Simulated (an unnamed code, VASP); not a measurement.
# Cross-check of LaCoSi between VASP and the unnamed code

One calculation is typed for both programs; each brings its own data sets. How far apart do they land? The two relaxations start from unlike cells of this crystal (the structure described is the unnamed code's start), so only their ends are compared.

Main program and level: unnamed code; plane waves, with VASP 6.6.1 beside it; LDA.

### Step 1. Starting point

The structure is tetragonal, space group P4/nmm (No. 129). Conventional cell: a = 4.061 Å, b = 4.061 Å, c = 7.304 Å, α = 90.00°, β = 90.00°, γ = 90.00°. Nearest to La lie 4 Co at 3.01 Å and 5 Si at 3.08 to 3.35 Å. Nearest to Co lie 4 Si at 2.32 Å and 4 Co at 2.87 Å and 4 La at 3.01 Å. Nearest to Si lie 4 Co at 2.32 Å and 5 La at 3.08 to 3.35 Å. Farther neighbours are not listed.

### Step 2. The unnamed code: relaxation of cell and atoms, LDA

The unnamed code runs on its default PAW (the set named soft_2) files.

The relaxed volume is the usual yardstick between codes: in a stiff, nearly cubic crystal its relative difference is about their pressure difference at one cell divided by the bulk modulus.

Contents of input.yaml:

```yaml
crystal:
  lattice:
    - [4.06113066, 0.0, 0.0]
    - [0.0, 4.06113066, 0.0]
    - [0.0, 0.0, 7.30427839]
  atoms:
    - { symbol: La, position: [0.0, 0.5, 0.30481981] }
    - { symbol: La, position: [0.5, 0.0, 0.69518019] }
    - { symbol: Co, position: [0.0, 0.0, 0.0], spin: 3.0 }
    - { symbol: Co, position: [0.5, 0.5, 0.0], spin: 3.0 }
    - { symbol: Si, position: [0.0, 0.5, 0.84599804] }
    - { symbol: Si, position: [0.5, 0.0, 0.15400196] }
kpoints:
  mp_grid: { grid: [8, 8, 4] }
hamiltonian:
  xc: lda
scf:
  occupations: { method: gaussian, width: 0.1 }
output:
  forces: true
  stress: true
  eigenvalues: true
  populations: true
  write_density: true
  write_potential: true
  elf: true
  volumetric_format: npy
magnetization:
  spin_polarized: true
relax:
  adjacent_minimum: "off"
  f_tol: 0.005
  max_steps: 60
  cell: { stress_tol: 0.03 }
```

Command:

```bash
> dft run input.yaml --threads 4 --pin off --max-ram 16384MiB --backend cpu --events-out ev --progress --plain --runs-dir out
```

Numbers of over 12 decimals in the logs are rounded to 6 here.

The log of the run:

```text
La: projections on atomic orbitals take those of the free atom [Kr 4d10] 4f0 5s2 5p6 5d1 6s2, of charge +0.00 (hamiltonian.pseudopotentials.projection_atoms); the dataset's partial waves leave at most 1.9e-5 of an orbital's norm unspanned inside its sphere
Engine: dft, aarch64-unknown-linux-gnu
Pseudopotentials: kind: paw
Pseudopotential: La, paw, valence charge 11, recommended cutoff 420 eV (normal), La.paw
Pseudopotential: Co, paw, valence charge 17, recommended cutoff 420 eV (normal), Co.paw
Pseudopotential: Si, paw, valence charge 4, recommended cutoff 420 eV (normal), Si.paw
Functional definition: SPW92
  exchange = slater_x
  correlation = pw_c
Crystal: 6 atoms, lattice volume = 120.468 Å³
Basis set: ecut = 420 eV, 2377 PW (Γ)
Bands: 42, of which v1, the nominal top of the filled ones, is band 32 counted from 1 (31 counted from 0)
Symmetry: 16 space group operations
Space group: P4/nmm (ITA 129), of the structure as read, at distance tolerance 4.9e-5 Å
Magnetic group: BNS 129.411 (UNI 1071), of the structure as read, at distance tolerance 4.9e-5 Å
k-points: 45 of 256
Non-local potential: La, projectors of the file, l = 0: 3, l = 1: 2, l = 2: 2, l = 3: 3
Non-local potential: Co, projectors of the file, l = 0: 3, l = 1: 2, l = 2: 3, l = 3: 1
Non-local potential: Si, projectors of the file, l = 0: 2, l = 1: 2, l = 2: 2
PAW form: soft (Blöchl's): semilocal exchange-correlation on the pseudo side does not see the compensation charge
PAW frozen core: La, regenerated for the run's functional, and the local potential with it (the file was generated under x = pbe(κ = 0.804, μ = 0.219515), c = pbe(β = 0.066725))
PAW frozen core: Co, regenerated for the run's functional, and the local potential with it (the file was generated under x = pbe(κ = 0.804, μ = 0.219515), c = pbe(β = 0.066725))
PAW frozen core: Si, regenerated for the run's functional, and the local potential with it (the file was generated under x = pbe(κ = 0.804, μ = 0.219515), c = pbe(β = 0.066725))
PAW one-centre angular grid: La, 590 points (default); XC on 64 Gauss nodes
PAW one-centre angular grid: Co, 590 points (default); XC on 64 Gauss nodes
PAW one-centre angular grid: Si, 110 points (default); XC on 64 Gauss nodes
Initial density: superposition of atomic densities (chi_scale 0.1, normalization cell, long waves kept (reshape's long-wave potential 0.10 eV rms))
Starting moments: Σ|m| = 6 μB on 2 of 6 sites
Initial wavefunctions: pseudopotential atomic-orbital guess
Functional: x = slater, c = lda
SCF iter   1: F=—  HF=-23502.661928 eV  |F-HF|=—  |Δ(HF+E_count)|=         —  Δρ=1.40e-1 (↑1.40e-1 ↓6.90e-2)  dr2=4.25e1  dr2_m=1.59e0  M=3.687 μB ∫|m|=5.216 μB  β_m=0.30  ethr=3.10e-3  ⟨swp⟩=5.8  Hψ=15351  notcnv=0
Mixer restart at iter 1: flushing history
preconditioner: auto → Kerker (q_TF=auto, 2.455 Å⁻¹)  [metal: Δε(μ)=0.004 eV  Ē_g=8.357 eV  σ=0.100 eV  W_gap=0.02  n_scr=36 (ndim 8)  ℏωp=22.4 eV  f_vac=0.000  D(μ)=7.81/eV (n_scr^D=74)]
spin=Collinear: Kerker preconditioning applied to the charge; magnetization (m = ρ↑ − ρ↓) channel mixes plain (no charge-response kernel on spin).
SCF iter   2: F=—  HF=-23493.422206 eV  |F-HF|=—  |Δ(HF+E_count)|=    9.24e0  Δρ=4.38e-2 (↑2.52e-2 ↓4.38e-2)  dr2=7.12e-1  dr2_m=1.10e0  M=3.649 μB ∫|m|=4.634 μB  β_m=0.30  ethr=3.10e-3  ⟨swp⟩=4.5  Hψ=10175  notcnv=0  defer=351
SCF iter   3: F=—  HF=-23494.586754 eV  |F-HF|=—  |Δ(HF+E_count)|=    1.16e0  Δρ=4.10e-2 (↑2.85e-2 ↓4.10e-2)  dr2=3.70e-1  dr2_m=1.25e0  M=3.334 μB ∫|m|=4.268 μB  β_m=0.63  ethr=1.11e-3  ⟨swp⟩=2.7  Hψ=6470  notcnv=0  defer=362
SCF iter   4: F=—  HF=-23497.105609 eV  |F-HF|=—  |Δ(HF+E_count)|=    2.52e0  Δρ=5.81e-2 (↑1.60e-2 ↓5.81e-2)  dr2=2.86e0  dr2_m=1.48e0  M=2.295 μB ∫|m|=3.178 μB  β_m=0.22  ethr=5.78e-4  ⟨swp⟩=3.0  Hψ=7515  notcnv=0  defer=362
SCF iter   5: F=—  HF=-23498.263901 eV  |F-HF|=—  |Δ(HF+E_count)|=    1.16e0  Δρ=3.41e-2 (↑3.41e-2 ↓2.38e-2)  dr2=2.41e-1  dr2_m=8.98e-1  M=1.894 μB ∫|m|=2.985 μB  β_m=0.49  ethr=5.78e-4  ⟨swp⟩=3.9  Hψ=8199  notcnv=0  defer=384
SCF iter   6: F=—  HF=-23499.458511 eV  |F-HF|=—  |Δ(HF+E_count)|=         —  Δρ=3.49e-2 (↑3.49e-2 ↓2.17e-2)  dr2=2.75e-1  dr2_m=8.71e-1  M=0.670 μB ∫|m|=1.453 μB  β_m=0.81  ethr=3.77e-4  ⟨swp⟩=3.4  Hψ=7251  notcnv=0  defer=380
Mixer restart at iter 6: flushing history
SCF iter   7: F=—  HF=-23499.312158 eV  |F-HF|=—  |Δ(HF+E_count)|=   1.46e-1  Δρ=3.02e-2 (↑9.57e-3 ↓3.02e-2)  dr2=1.26e0  dr2_m=1.22e-1  M=0.717 μB ∫|m|=1.136 μB  β_m=0.88  ethr=3.77e-4  ⟨swp⟩=3.2  Hψ=8142  notcnv=0  defer=396
SCF iter   8: F=—  HF=-23499.646685 eV  |F-HF|=—  |Δ(HF+E_count)|=   3.35e-1  Δρ=3.64e-2 (↑3.64e-2 ↓2.77e-2)  dr2=2.89e0  dr2_m=2.19e-2  M=0.661 μB ∫|m|=1.106 μB  β_m=0.64  ethr=3.77e-4  ⟨swp⟩=4.6  Hψ=10701  notcnv=0  defer=309
[...]
eigensolver tolerance schedule: the retry pair's looser diagonalisation over-reported the residual by 22563.50 of it (diagonalisation noise at an unbounded share of the residual, at the tolerance the schedule requests for it); recorded, not acted on — ethr = c·dr2/N_el stays at c = 1.0e-1
[...]
SCF iter   7: F=—  HF=-23499.573684 eV  |F-HF|=—  |Δ(HF+E_count)|=   4.51e-9  Δρ=2.13e-6 (↑2.13e-6 ↓1.24e-6)  dr2=1.19e-8  dr2_m=2.11e-10  M=-0.000 μB ∫|m|=0.000 μB  β_m=0.97  ethr=1.00e-12  ⟨swp⟩=3.1  Hψ=7888  notcnv=0  recentre
SCF iter   8: F=—  HF=-23499.573684 eV  |F-HF|=—  |Δ(HF+E_count)|=   7.98e-9  Δρ=2.13e-6 (↑2.09e-6 ↓2.13e-6)  dr2=2.13e-8  dr2_m=5.33e-13  M=0.000 μB ∫|m|=0.000 μB  β_m=0.99  ethr=1.00e-12  ⟨swp⟩=2.5  Hψ=7283  notcnv=0
SCF iter   9: F=—  HF=-23499.573684 eV  |F-HF|=—  |Δ(HF+E_count)|=   9.51e-9  Δρ=9.73e-7 (↑9.73e-7 ↓8.97e-7)  dr2=4.46e-9  dr2_m=1.51e-12  M=-0.000 μB ∫|m|=0.000 μB  β_m=0.99  ethr=1.00e-12  ⟨swp⟩=3.0  Hψ=7773  notcnv=0
SCF iter  10: F=—  HF=-23499.573684 eV  |F-HF|=—  |Δ(HF+E_count)|=   2.81e-9  Δρ=3.44e-7 (↑3.44e-7 ↓1.98e-7)  dr2=3.67e-10  dr2_m=5.68e-12  M=-0.000 μB ∫|m|=0.000 μB  β_m=1.00  ethr=1.00e-12  ⟨swp⟩=3.3  Hψ=7660  notcnv=0
SCF iter  11: F=—  HF=-23499.573684 eV  |F-HF|=—  |Δ(HF+E_count)|=  3.20e-10  Δρ=1.36e-7 (↑1.36e-7 ↓3.43e-8)  dr2=8.42e-12  dr2_m=6.75e-12  M=-0.000 μB ∫|m|=0.000 μB  β_m=0.98  ethr=1.00e-12  ⟨swp⟩=2.0  Hψ=5107  notcnv=0
SCF iter  12: F=—  HF=-23499.573684 eV  |F-HF|=—  |Δ(HF+E_count)|=  7.28e-12  Δρ=8.43e-8 (↑7.58e-8 ↓8.43e-8)  dr2=3.27e-11  dr2_m=1.97e-14  M=0.000 μB ∫|m|=0.000 μB  β_m=0.88  ethr=1.00e-12  ⟨swp⟩=2.0  Hψ=4716  notcnv=0
SCF iter  13: F=-23499.573684 eV  HF=-23499.573684 eV  |F-HF|=7.28e-12  |Δ(HF+E_count)|=    0.00e0  Δρ=2.06e-8 (↑2.06e-8 ↓1.41e-8)  dr2=1.71e-12  dr2_m=1.15e-14  M=-0.000 μB ∫|m|=0.000 μB  ethr=1.00e-12  ⟨swp⟩=5.0  Hψ=16714  notcnv=0
the starting moments were not kept: the SCF closed with an absolute magnetisation of 7.9e-6 μB, where they sum to 6 μB in size (2 sites). That is at most 0.1 of that sum.
SCF 12 converged in 13 iterations: F = -23499.573684 eV  dr2 = 1.71e-12
relax step  12: F+E_penalty+E_count = -23499.57368380 eV  Δ(F+E_penalty+E_count) = +3.737e-5 eV  max|allowed force component| = 1.030e-3 eV/Å  Δτ_max = 0.0000 Å  P = -0.003 GPa  Ω = 110.748 Å³  stress off target by 5.32e-3 GPa  SCF on the basis re-selected at this cell (its energy is not comparable with the rows above)  (13 SCF iters)
basis re-selected at this cell: Δ(F+E_penalty+E_count) = +3.737e-5 eV, ΔP = -0.001 GPa vs the last step (what re-selecting the basis moved, of the pressure what is left beyond the Pulay correction that the steps carried, after the strain that the cell walked since its last selection, with what the two solves' SCF thresholds leave and, on support functions, any second-order correction that the steps lacked; it is no m [...]
SCF converged after 13 iterations
Magnetization: -0.0000 μB (32.0000 up, 32.0000 down)
Absolute magnetization: 0.0000 μB (∫|ρ↑−ρ↓|, with the PAW one-centre terms)
Spin contamination: 0.0000 ħ² per cell (⟨S²⟩ above its minimum at these occupations)
Per-site moments (μB) at R_I (Å): [(9.614857513591506e-8, 1.236972), (9.614857532963598e-8, 1.236972), (-3.4021552105341125e-6, 0.939162), (-3.402155210369157e-6, 0.939162), (7.4994823296797e-8, 0.939162), (7.499482353658756e-8, 0.939162)]
Free energy (F): -23499.573684 eV
Harris-Foulkes:  -23499.573684 eV  (|F-HF|=7.28e-12)
Internal energy: -23499.555845 eV  (E = F + TS)
E sigma→0 (E₀):  -23499.564765 eV
Entropy (-TS):   -0.017839 eV (-2.973 meV/atom)
Fermi energy:    13.561784 eV
--- Per-component energies (eV) ---
  E_band       = -621.761658
  E_kinetic    = 1395.021084
  E_local      = -10911.693913  (includes V_loc(G=0)·N_el)
  E_nonlocal   = 1171.649411
  E_hartree    = 4827.930408
  E_xc         = -710.375635
  E_vxc        = -809.753791  (∫ρ·V_xc dr)
  E_paw        = -14367.295127  (= ΣΔE_a)
  E_vpaw       = -1122.845141  (= ΣTr[D̂ρ^β])
  E_aug_tail   = 0.000050  (compensation charges beyond the density's cutoff)
  E_ewald      = -4906.442719
  E_core_change = 1.650595  (= ΣΔE_core)
  E_smearing   = -0.017839  (= −TS)
  E_closure    = 0.000000  (closes the sum)
  Σ components = -23499.573684   (vs F -23499.573684, Δ=0.00e0)
--- Forces (eV/Å), atoms counted from 1 ---
  atom   1  La    -0.00000000     0.00000000    -0.00103035
  atom   2  La    -0.00000000     0.00000000     0.00103035
  atom   3  Co     0.00000000     0.00000000     0.00000000
  atom   4  Co     0.00000000     0.00000000    -0.00000000
  atom   5  Si     0.00000000     0.00000000     0.00000045
  atom   6  Si     0.00000000     0.00000000    -0.00000045
  max |Σ_I F_I| component: 2.17e-19 eV/Å
--- Stress (GPa, compression-positive) ---
       -0.002179       0.000000       0.000000
        0.000000      -0.002179       0.000000
        0.000000       0.000000      -0.005318
  P = ⅓ Tr σ = -0.0032 GPa (-0.032 kbar)
--- Band table (eV; the first three rows and the last of 90) ---
  k-point 0 ↑: bands = [... 28 lower, 12.5883, 12.7433, 13.1909, 13.3167, 13.3195, 13.5365, 14.8915, 15.1974, ... 6 higher]
  k-point 1 ↑: bands = [... 28 lower, 12.6523, 12.6523, 12.7119, 13.1909, 13.8987, 14.1807, 15.2682, 15.2735, ... 6 higher]
  k-point 2 ↑: bands = [... 28 lower, 12.6114, 12.7199, 12.7199, 13.1908, 14.2850, 14.5363, 15.2860, 15.2860, ... 6 higher]
  k-point 44 ↓: bands = [... 28 lower, 12.1453, 12.1453, 12.3110, 12.3110, 13.6663, 13.6663, 14.8627, 14.8627, ... 6 higher]
--- Relaxed structure (10 steps of the walk, 10 accepted, 2 SCFs on fresh bases) ---
  F+E_penalty+E_count = -23499.57368380 eV   max|allowed force component| = 1.030e-3 eV/Å   (the final SCF, on the basis selected at the relaxed cell)
  cell:  # Å, volume = 110.7478 Å³
    - [3.929449, 0, 0.0]
    - [0, 3.929449, 0.0]
    - [0.0, 0.0, 7.172517]
  atoms:
    - { symbol: La, position: [0, 0.500000, 0.317639] }
    - { symbol: La, position: [0.500000, 0, 0.682361] }
    - { symbol: Co, position: [0, 0, -4.502493489808917e-19] }
    - { symbol: Co, position: [0.500000, 0.500000, -4.502493489808917e-19] }
    - { symbol: Si, position: [0, 0.500000, 0.839606] }
    - { symbol: Si, position: [0.500000, 0, 0.160394] }
--- Löwdin populations: 6 sites ---
  site symbol       q [e]    m [muB]
     0     La     11.0889     0.0000
     1     La     11.0889     0.0000
     2     Co     16.5363    -0.0000
     3     Co     16.5363    -0.0000
     4     Si      4.1440     0.0000
     5     Si      4.1440     0.0000
  spilling = 0.007212 (of n_electrons = 64.000000)
```

It took 2.4 min on 4 threads of Arm Neoverse V2, shared host; peak memory 0.74 GiB.

Reading the cycles: dr2 is the Hartree energy of the density residual (eV), the measure of convergence; HF is the Harris–Foulkes estimate of the energy, which meets the free energy F at convergence.

(Continued in part 2 of 2.)

[Lines on the potential files, build, host, timing and source positions are cut from VASP's logs without a mark.]

[Logs are printed without paths, hosts, clocks, repeated set-up lines and the standing remarks that a program may print on its own settings, such as how far it seeks lower states.]

[Hosts, paths, dates, database ids (printed as entryN), source tags and the programs' standing remarks are cut or masked in the printed files.]

[VASP runs that did not converge can be left out without a line of their own.]
